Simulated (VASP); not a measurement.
Write the native input for VASP 6.6.1 that does the following.

```yaml
Task: single point
Functional: PBEsol
Potentials_or_basis: VASP PAW PBE potentials, release 64 (Li_sv, Mg)
Cutoff: 520 eV
k_mesh: 21 × 21 × 10
Occupations: gaussian, width 0.15 eV
Spin: no spin polarisation
Dipole_correction: no
Further_INCAR_settings: ALGO = Normal; EDIFF = 1e-07; NBANDS = 10
```

The structure of LiMg lies in POSCAR:

```
LiMg
1.0
    2.8481929521      0.0000000000      0.0000000000
   -1.4240964760      2.4666074514      0.0000000000
    0.0000000000      0.0000000000      5.9860276582
Li Mg
1 1
Direct
    0.0000000000      0.0000000000      0.0000000000
    0.6666666667      0.3333333333      0.5000000000
```

The cell comes from a database or a generator and needn't be the stable form of this composition.

One way to write it, as run:

INCAR

```
SYSTEM = LiMg
PREC = Accurate
ENCUT = 520
EDIFF = 1E-7
ISMEAR = 0
SIGMA = 0.15
LREAL = .FALSE.
LASPH = .TRUE.
NELM = 100
ALGO = Normal
ISIF = 2
LWAVE = .FALSE.
LCHARG = .TRUE.
GGA = PS
LELF = .TRUE.
LVHAR = .TRUE.
NBANDS = 10
```

KPOINTS

```
Automatic mesh
0
G
  21 21 10
  0 0 0
```

Potentials or basis: VASP PAW PBE potentials, release 64 (Li_sv, Mg).

Command:

```bash
$ cat potpaw_PBE.64/Li_sv/POTCAR potpaw_PBE.64/Mg/POTCAR > POTCAR
$ mpirun -np 1 vasp_std > vasp.out
```

Results of the run:

```
Band gap on the k mesh : none (metal or under the smearing width)
```

Wall time 47 s on 1 thread of Intel(R) Xeon(R) Platinum 8559C (Emerald Rapids), on a shared host, peak memory 0.26 GiB.
